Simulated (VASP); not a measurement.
# NdN (Fm-3m) in VASP: notebook

NdN is run at these levels: PBEsol; tasks: single point, relaxation of cell and atoms.

Program: VASP 6.6.1. These are calculated values, not measurements. Logs are shortened: lines on timing, memory, paths and dates and some standing lists are left out, and cuts for length are marked.

**1. The cell of the first run**

The structure is cubic, space group Fm-3m (No. 225). The conventional cell has a = 4.987 Å, b = 4.987 Å, c = 4.987 Å, α = 90.00°, β = 90.00°, γ = 90.00°. Within 3.3 Å of Nd (site symmetry m-3m) lie 6 N at 2.49 Å. Within 3.3 Å of N (site symmetry m-3m) lie 6 Nd at 2.49 Å.

**2. Single point, PBEsol, collinear spin, ferromagnetic start**

File INCAR:

```
SYSTEM = NdN
ALGO = Normal ; EDIFF = 1E-7
ENCUT = 520 ; GGA = PS
ISIF = 2 ; ISMEAR = 0
ISPIN = 2 ; LASPH = .True.
LCHARG = .False. ; LMAXMIX = 6
LORBIT = 11 ; LREAL = .False.
LWAVE = .False. ; MAGMOM = 3 0
NBANDS = 20 ; NELM = 150
PREC = Accurate ; SIGMA = 0.01
```

File KPOINTS:

```
k-points
0
Gamma
  10 10 10
  0 0 0
```

File POSCAR:

```
NdN
1.0
    0.0000000000      2.4933150281      2.4933150281
    2.4933150281      0.0000000000      2.4933150281
    2.4933150281      2.4933150281      0.0000000000
Nd N
1 1
Direct
    0.5000000000      0.5000000000      0.5000000000
    0.0000000000      0.0000000000      0.0000000000
```

Potentials or basis: VASP PAW PBE potentials, release 64 (Nd, N).

The run is started by

```
$ cat potpaw_PBE.64/Nd/POTCAR potpaw_PBE.64/N/POTCAR > POTCAR
$ mpirun -np 1 vasp_std > vasp.out
```

OUTCAR:

```text
SYSTEM = NdN
   EDIFF = 1E-7
   ENCUT = 520
   GGA = PS
   ISIF = 2
   ISMEAR = 0
   ISPIN = 2
   LASPH = .True.
   LORBIT = 11
   LREAL = .False.
   NELM = 150
   PREC = Accurate

 ion  position               nearest neighbor table
   1  0.500  0.500  0.500-   2 2.49   2 2.49   2 2.49   2 2.49   2 2.49   2 2.49
   2  0.000  0.000  0.000-   1 2.49   1 2.49   1 2.49   1 2.49   1 2.49   1 2.49

  LATTYP: Found a face centered cubic cell.
 ALAT       =     4.9866300562

  Lattice vectors:

 A1 = (   0.0000000000,   2.4933150281,   2.4933150281)
 A2 = (   2.4933150281,   0.0000000000,   2.4933150281)
 A3 = (   2.4933150281,   2.4933150281,   0.0000000000)

Analysis of symmetry for initial positions (statically):
=====================================================================
 Subroutine PRICEL returns:
 Original cell was already a primitive cell.

 Routine SETGRP: Setting up the symmetry group for a
 face centered cubic supercell.

 Subroutine GETGRP returns: Found 48 space group operations
 (whereof 48 operations were pure point group operations)
 out of a pool of 48 trial point group operations.

The static configuration has the point symmetry O_h .

Analysis of symmetry for dynamics (positions and initial velocities):
=====================================================================
 Subroutine PRICEL returns:
 Original cell was already a primitive cell.

 Routine SETGRP: Setting up the symmetry group for a
 face centered cubic supercell.

 Subroutine GETGRP returns: Found 48 space group operations
 (whereof 48 operations were pure point group operations)
 out of a pool of 48 trial point group operations.

The dynamic configuration has the point symmetry O_h .

Analysis of structural, dynamic, and magnetic symmetry:
=====================================================================
 Subroutine PRICEL returns:
 Original cell was already a primitive cell.

 Routine SETGRP: Setting up the symmetry group for a
 face centered cubic supercell.

 Subroutine GETGRP returns: Found 48 space group operations
 (whereof 48 operations were pure point group operations)
 out of a pool of 48 trial point group operations.

The overall configuration has the point symmetry O_h .

 Subroutine INISYM returns: Found 48 space group operations
 (whereof 48 operations are pure point group operations),
 and found     1 'primitive' translations

----------------------------------------------------------------------------------------

                                     Primitive cell

[... 115 lines left out ...]
   GGA     = PS    functional components
   LHFCALC =     F    Hartree Fock is set to
   AEXX    =    0.0000 exact exchange contribution
   IVDW    =     0    specifies the selected vdW correction
   LEPSILON=     F    determine dielectric tensor
   LRPA    =     F    only Hartree local field effects (RPA)
 spin polarized calculation
 Gauss-broadening in eV      SIGMA  =   0.01
  energy-cutoff  :      520.00
  volume of cell :       31.00
 maximum number of plane-waves:       869
 NGX is ok and might be reduce to    28
   NGX = 13   NGY = 13   NGZ = 13

 number of electron      19.0000000 magnetization       2.9823667

 Free energy of the ion-electron system (eV)
  ---------------------------------------------------
  ext. energy  EPLUGINS =         0.00000000
  ---------------------------------------------------
  free energy    TOTEN  =       -18.33361683 eV

  energy without entropy =      -18.33310510  energy(sigma->0) =      -18.33336096

 E-fermi :   6.0559     XC(G=0): -11.8986

 val. band max:        6.0547528593   @ k =  -0.4000   0.2000   0.1000
 cond. band min:       6.0604130084   @ k =  -0.4000   0.2000   0.0000
 fundamental gap:      0.0056601491
 Fermi energy:         6.0559404423

 spin component 1

 k-point     1 :       0.0000    0.0000    0.0000
  band No.  band energies     occupation
      1     -30.6799      1.00000
      2     -11.0385      1.00000
      3     -11.0385      1.00000
      4     -11.0385      1.00000
      5      -6.8535      1.00000
      6       4.4068      1.00000
[... 541 lines left out ...]
     19      13.1820      0.00000
     20      13.2044      0.00000

 [... further k-points ...]

 spin component 2

 k-point     1 :       0.0000    0.0000    0.0000
  band No.  band energies     occupation
      1     -29.3421      1.00000
      2      -9.9809      1.00000
      3      -9.9809      1.00000
      4      -9.9809      1.00000
      5      -7.0036      1.00000
      6       4.6570      1.00000
[... 541 lines left out ...]
     19      13.8666      0.00000
     20      13.9593      0.00000

 [... further k-points ...]

------------------------ aborting loop because EDIFF is reached ----------------------------------------

  FORCE on cell =-STRESS in cart. coord.  units (eV):
  Direction    XX          YY          ZZ          XY          YZ          ZX
  --------------------------------------------------------------------------------------
  -------------------------------------------------------------------------------------
  Total        0.1028944      0.1028944      0.1028944      0.0000000      0.0000000      0.0000000
  in kB        5.3179079      5.3179079      5.3179079      0.0000000      0.0000000      0.0000000
  external PRESSURE =       5.3179079 kB  Pullay stress =       0.0000000 kB

 VOLUME and BASIS-vectors are now :
 -----------------------------------------------------------------------------
  energy-cutoff  :      520.00
  volume of cell :       31.00
      direct lattice vectors                 reciprocal lattice vectors
     0.000000000  2.493315028  2.493315028    -0.200536232  0.200536232  0.200536232
     2.493315028  0.000000000  2.493315028     0.200536232 -0.200536232  0.200536232
     2.493315028  2.493315028  0.000000000     0.200536232  0.200536232 -0.200536232

 POSITION                                       TOTAL-FORCE (eV/Angst)
 -----------------------------------------------------------------------------------
      2.49332      2.49332      2.49332         0.000000      0.000000      0.000000
      0.00000      0.00000      0.00000        -0.000000     -0.000000     -0.000000
 -----------------------------------------------------------------------------------
    total drift:                                0.000000      0.000000      0.000000

  FREE ENERGIE OF THE ION-ELECTRON SYSTEM (eV)
  ---------------------------------------------------
  free  energy   TOTEN  =       -18.3336168263 eV

  energy  without entropy=      -18.3331051028  energy(sigma->0) =      -18.33336096

 total charge

# of ion       s       p       d       f       tot
--------------------------------------------------
    1        1.980   5.400   0.627   3.050  11.057
    2        1.259   2.359   0.000   0.000   3.618
--------------------------------------------------
tot          3.239   7.759   0.627   3.050  14.676

 magnetization (x)

# of ion       s       p       d       f       tot
--------------------------------------------------
    1       -0.009  -0.108   0.102   2.814   2.800
    2       -0.011  -0.160   0.000   0.000  -0.170
--------------------------------------------------
tot         -0.019  -0.267   0.102   2.814   2.630
```

OSZICAR:

```text
N       E                     dE             d eps       ncg     rms          rms(c)
DAV:   1     0.104446254840E+03    0.10445E+03   -0.76606E+03  5056   0.255E+03
DAV:   2    -0.116530114794E+02   -0.11610E+03   -0.10063E+03  5828   0.307E+02
DAV:   3    -0.237205930527E+02   -0.12068E+02   -0.11673E+02  6352   0.131E+02
[... 15 lines left out ...]
DAV:  19    -0.183336252130E+02   -0.80422E-04   -0.72140E-05  5632   0.987E-02    0.256E-01
DAV:  20    -0.183336138358E+02    0.11377E-04   -0.20191E-05  6080   0.508E-02    0.636E-02
DAV:  21    -0.183336165610E+02   -0.27252E-05   -0.25379E-06  6224   0.165E-02    0.167E-02
DAV:  22    -0.183336168495E+02   -0.28857E-06   -0.10568E-06  4492   0.109E-02    0.228E-02
DAV:  23    -0.183336168263E+02    0.23250E-07   -0.62371E-08  2544   0.462E-03
   1 F= -.18333617E+02 E0= -.18333361E+02  d E =-.511724E-03  mag=     2.9821
```

stdout:

```text
POSCAR found type information on POSCAR NdN
 POSCAR found :  2 types and       2 ions
 scaLAPACK will be used
 -----------------------------------------------------------------------------
|                                                                             |
|                                                                             |
|     You enforced a specific xc type in the INCAR file but a different       |
|     I HOPE YOU KNOW WHAT YOU ARE DOING!                                     |
|                                                                             |
 -----------------------------------------------------------------------------

 LDA part: xc-table for (Slater+PW92), standard interpolation
 POSCAR, INCAR and KPOINTS ok, starting setup
 FFT: planning ... GRIDC
 FFT: planning ... GRID_SOFT
 FFT: planning ... GRID
 WAVECAR not read
 entering main loop
```

Wall time 61 s (1 thread of Intel Xeon 6975P-C (Granite Rapids), shared host); peak memory 0.22 GiB.

What came out:

```
Free energy                                           : -18.3336 eV
Pressure                                              : 0.5 GPa
Band gap on the k mesh                                : zero (filled and empty bands overlap)
Net moment                                            : 2.98 μB per cell
Site moments                                          : Nd +2.80; N -0.17 μB
Valence electrons inside the program's atomic spheres : Nd 11.06; N 3.62
```

Levels at points of the mesh, in eV from the Fermi level:
Spin up:
```
           k point  band 9  band 10  band 11  band 12  band 13  band 14
(0.00, 0.00, 0.00)   -0.02    -0.02    -0.02     0.01     1.72     1.72
(0.50, 0.00, 0.00)   -0.35    -0.35    -0.01     0.12     0.34     0.34
(0.50, 0.50, 0.00)   -0.73    -0.33     0.00     0.00     0.23     0.55
```
Spin down:
| k point | band 6 | band 7 | band 8 | band 9 | band 10 | band 11 |
| --- | --- | --- | --- | --- | --- | --- |
| (0.00, 0.00, 0.00) | -1.40 | -1.40 | -1.40 | 1.43 | 2.66 | 2.66 |
| (0.50, 0.00, 0.00) | -4.15 | -3.03 | -3.03 | 1.57 | 1.86 | 1.86 |
| (0.50, 0.50, 0.00) | -1.00 | -1.00 | -0.67 | -0.31 | 1.76 | 2.07 |

Caveat: the magnetic or orbital state may not be the lowest; the PAW data sets were made with another functional, which shifts forces and pressure a little; spin-orbit coupling is left out, which moves the levels of the heavy elements; without U or exact exchange the f levels are misplaced, which can shift volumes.

**3. Relaxation of cell and atoms, PBEsol, collinear spin, ferromagnetic start**

This run uses another cell than the first one, of 16.90 Å³/atom, 1.090 times its volume.

File INCAR:

```
SYSTEM = NdN
PREC = Accurate
ENCUT = 600
EDIFF = 1E-6
ISMEAR = 0
SIGMA = 0.01
LREAL = .FALSE.
LASPH = .TRUE.
NELM = 150
ALGO = Normal
ISIF = 3
LWAVE = .FALSE.
LCHARG = .FALSE.
ISPIN = 2
MAGMOM = 3 0
LORBIT = 11
LMAXMIX = 6
GGA = PS
IBRION = 2
NSW = 80
EDIFFG = -0.005
```

File KPOINTS:

```
regular mesh
0
G
  10 10 10
  0 0 0
```

File POSCAR:

```
NdN
1.0
    0.0000000000      2.5660000000      2.5660000000
    2.5660000000      0.0000000000      2.5660000000
    2.5660000000      2.5660000000      0.0000000000
Nd N
1 1
Direct
    0.5000000000      0.5000000000      0.5000000000
    0.0000000000      0.0000000000      0.0000000000
```

Potentials or basis: VASP PAW PBE potentials, release 64 (Nd, N).

The run is started by

```
$ cat potpaw_PBE.64/Nd/POTCAR potpaw_PBE.64/N/POTCAR > POTCAR
$ mpirun -np 1 vasp_std > vasp.out
```

Wall time 6.6 min (1 thread of Intel Xeon 6975P-C (Granite Rapids), shared host); peak memory 0.26 GiB.

The run converged. Its results:

```yaml
Free_energy: -18.3399 eV
Relaxed_volume: 15.68 Å³/atom
Relaxed_cell: a = 3.540 Å, b = 3.540 Å, c = 3.540 Å, α = 60.00°, β = 60.00°, γ = 60.00°
Space_group_after_relaxing_to_0.05_Å: Fm-3m (No. 225)
Energy_gained_by_relaxing: 32.3 meV/atom
Ionic_steps: 15
Pressure_after_relaxing: 0.0 GPa
Band_gap_on_the_k_mesh: zero (filled and empty bands overlap)
Net_moment: 2.98 μB per cell
Site_moments: Nd +2.81; N -0.15 μB
Valence_electrons_inside_the_program's_atomic_spheres: Nd 11.05; N 3.60
```

The path:
```csv
step,energy change (eV),largest force (eV/Å),pressure (GPa),volume (Å³)
1,0.0000,0.0000,-7.99,33.79
2,-0.0446,0.0000,1.26,29.84
3,-0.0644,0.0000,0.45,31.34
4,-0.0645,0.0000,-0.19,31.46
5,-0.0645,0.0000,-1.09,31.41
6,-0.0645,0.0000,0.21,31.35
7,-0.0645,0.0000,-0.16,31.36
8,-0.0645,0.0000,0.15,31.36
9,-0.0645,0.0000,0.06,31.36
10,-0.0645,0.0000,-0.07,31.36
11,-0.0645,0.0000,0.63,31.34
12,-0.0645,0.0000,-0.28,31.36
13,-0.0645,0.0000,0.28,31.35
14,-0.0645,0.0000,0.07,31.36
15,-0.0645,0.0000,0.03,31.36
```

Final structure:
```yaml
crystal:
  lattice:
    - [0.00000, 2.50286, 2.50286]
    - [2.50286, 0.00000, 2.50286]
    - [2.50286, 2.50286, 0.00000]
  atoms:
    - { symbol: Nd, position: [0.50000, 0.50000, 0.50000] }
    - { symbol: N, position: [0.00000, 0.00000, 0.00000] }
```

Levels at points of the mesh, in eV from the Fermi level:
Spin up:
| k point | band 8 | band 9 | band 10 | band 11 | band 12 | band 13 | band 14 | band 15 |
| --- | --- | --- | --- | --- | --- | --- | --- | --- |
| (0.00, 0.00, 0.00) | -1.64 | -0.06 | -0.06 | -0.06 | 0.09 | 1.71 | 1.71 | 1.71 |
| (0.50, 0.00, 0.00) | -2.99 | -0.37 | -0.37 | -0.04 | 0.16 | 0.37 | 0.37 | 0.59 |
| (0.50, 0.50, 0.00) | -0.94 | -0.80 | -0.35 | -0.01 | -0.01 | 0.26 | 0.62 | 1.25 |
Spin down:
```
           k point  band 4  band 5  band 6  band 7  band 8  band 9  band 10  band 11  band 12  band 13
(0.00, 0.00, 0.00)  -16.10  -13.05   -1.39   -1.39   -1.39    1.38     2.72     2.72     2.72     2.81
(0.50, 0.00, 0.00)  -16.24  -10.76   -4.16   -3.02   -3.02    1.55     1.87     1.87     2.03     2.31
(0.50, 0.50, 0.00)  -16.75  -13.17   -1.01   -1.01   -0.73   -0.36     1.76     2.01     2.09     2.09
```

Caveat: the magnetic or orbital state may not be the lowest; the PAW data sets were made with another functional, which shifts forces and pressure a little; spin-orbit coupling is left out, which moves the levels of the heavy elements; without U or exact exchange the f levels are misplaced, which can shift volumes. With open d or f shells a metallic result of PBEsol can be an artefact of self-interaction; +U or a hybrid may open a gap.
